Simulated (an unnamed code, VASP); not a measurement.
**ZrB2Ru in VASP and in the unnamed code**

Contents of INCAR:

```
SYSTEM = ZrB2Ru
ALGO = Normal ; EDIFF = 1E-6
ENCUT = 520 ; GGA = PS
ISIF = 2 ; ISMEAR = 0
LASPH = .TRUE. ; LCHARG = .FALSE.
LREAL = .FALSE. ; LWAVE = .FALSE.
NBANDS = 24 ; NELM = 100
PREC = Accurate ; SIGMA = 0.1
```

File KPOINTS:

```
k-points
0
G
  6 6 6
  0 0 0
```

Contents of POSCAR:

```
ZrB2Ru
1.0
    3.0084595521      0.0000000000      0.0000000000
    0.0000000000      1.6362279667      4.3086660616
    0.0000000000     -1.6362279667      4.3086660616
Zr Ru B
1 1 2
Direct
    0.0000000000      0.1491002351      0.1491002351
    0.5000000000      0.8598974313      0.8598974313
    0.5000000000      0.5255004956      0.5255004956
    0.0000000000      0.4655008380      0.4655008380
```

Input for the unnamed code:

```yaml
crystal:
  lattice:
    - [3.0084595521, 0.0, 0.0]
    - [0.0, 1.6362279667, 4.3086660616]
    - [0.0, -1.6362279667, 4.3086660616]
  atoms:
    - { symbol: Zr, position: [0.0, 0.1491002351, 0.1491002351] }
    - { symbol: Ru, position: [0.5, 0.8598974313, 0.8598974313] }
    - { symbol: B, position: [0.5, 0.5255004956, 0.5255004956] }
    - { symbol: B, position: [0.0, 0.465500838, 0.465500838] }
basis:
  ecutwfc: 420
kpoints:
  mp_grid: { grid: [6, 6, 6] }
hamiltonian:
  xc: pbesol
scf:
  occupations: { method: gaussian, width: 0.1 }
output:
  forces: true
  stress: true
  eigenvalues: true
```

Alike in both runs: task single point; functional PBEsol; k mesh 6 × 6 × 6; occupations gaussian, width 0.1 eV; no spin polarisation.

|  | VASP | unnamed code |
| --- | --- | --- |
| version | VASP 6.6.1 | unnamed code |
| potentials or method | VASP PAW PBE potentials, release 64 (Zr_sv, Ru_pv, B) | scalar-relativistic, plane waves, PAW |
| plane-wave cutoff (eV) | 520 | 420 |
| valence electrons in the cell | 32 | 34 |

|  | VASP | unnamed code | unnamed code less VASP |
| --- | --- | --- | --- |
| gap on the k mesh at the Fermi level (eV) | none | none | - |
| pressure (GPa) | 22.3 | 22.0 | -0.33 |
| largest component of the traceless stress (GPa) | 5.01 | 4.95 | -0.062 |
| rms of the force components (eV/Å) | 1.274 | 1.266 | -0.0086 |

Atom by atom the forces differ by 0.011 eV/Å (rms over components). A gap of «none» marks a metal or a gap that the smearing closes. The two sets of potentials don't hold the same shells in valence.

Caveats: so large a pressure means that the cell lies far from this level's equilibrium, or that cutoff or potentials fall short (VASP); the potentials were made for another functional, which shifts forces and pressure (VASP).

Run times:

|  | VASP | unnamed code |
| --- | --- | --- |
| wall time | not given | 9.2 s |
| run on | 1 core | 1 thread |
| processor | Intel Xeon Platinum 8488C (Sapphire Rapids) | not recorded |
| launch command | `mpirun -np 1 vasp_std > vasp.out` | `dft run input.yaml --threads 1 --pin off --max-ram 1331MiB --backend cpu --events-out ev --progress --plain --runs-dir out` |

Each time is that of a single run on a host shared with other jobs, which can slow it. A run may also have computed things that aren't shown. The unnamed code was a development build.
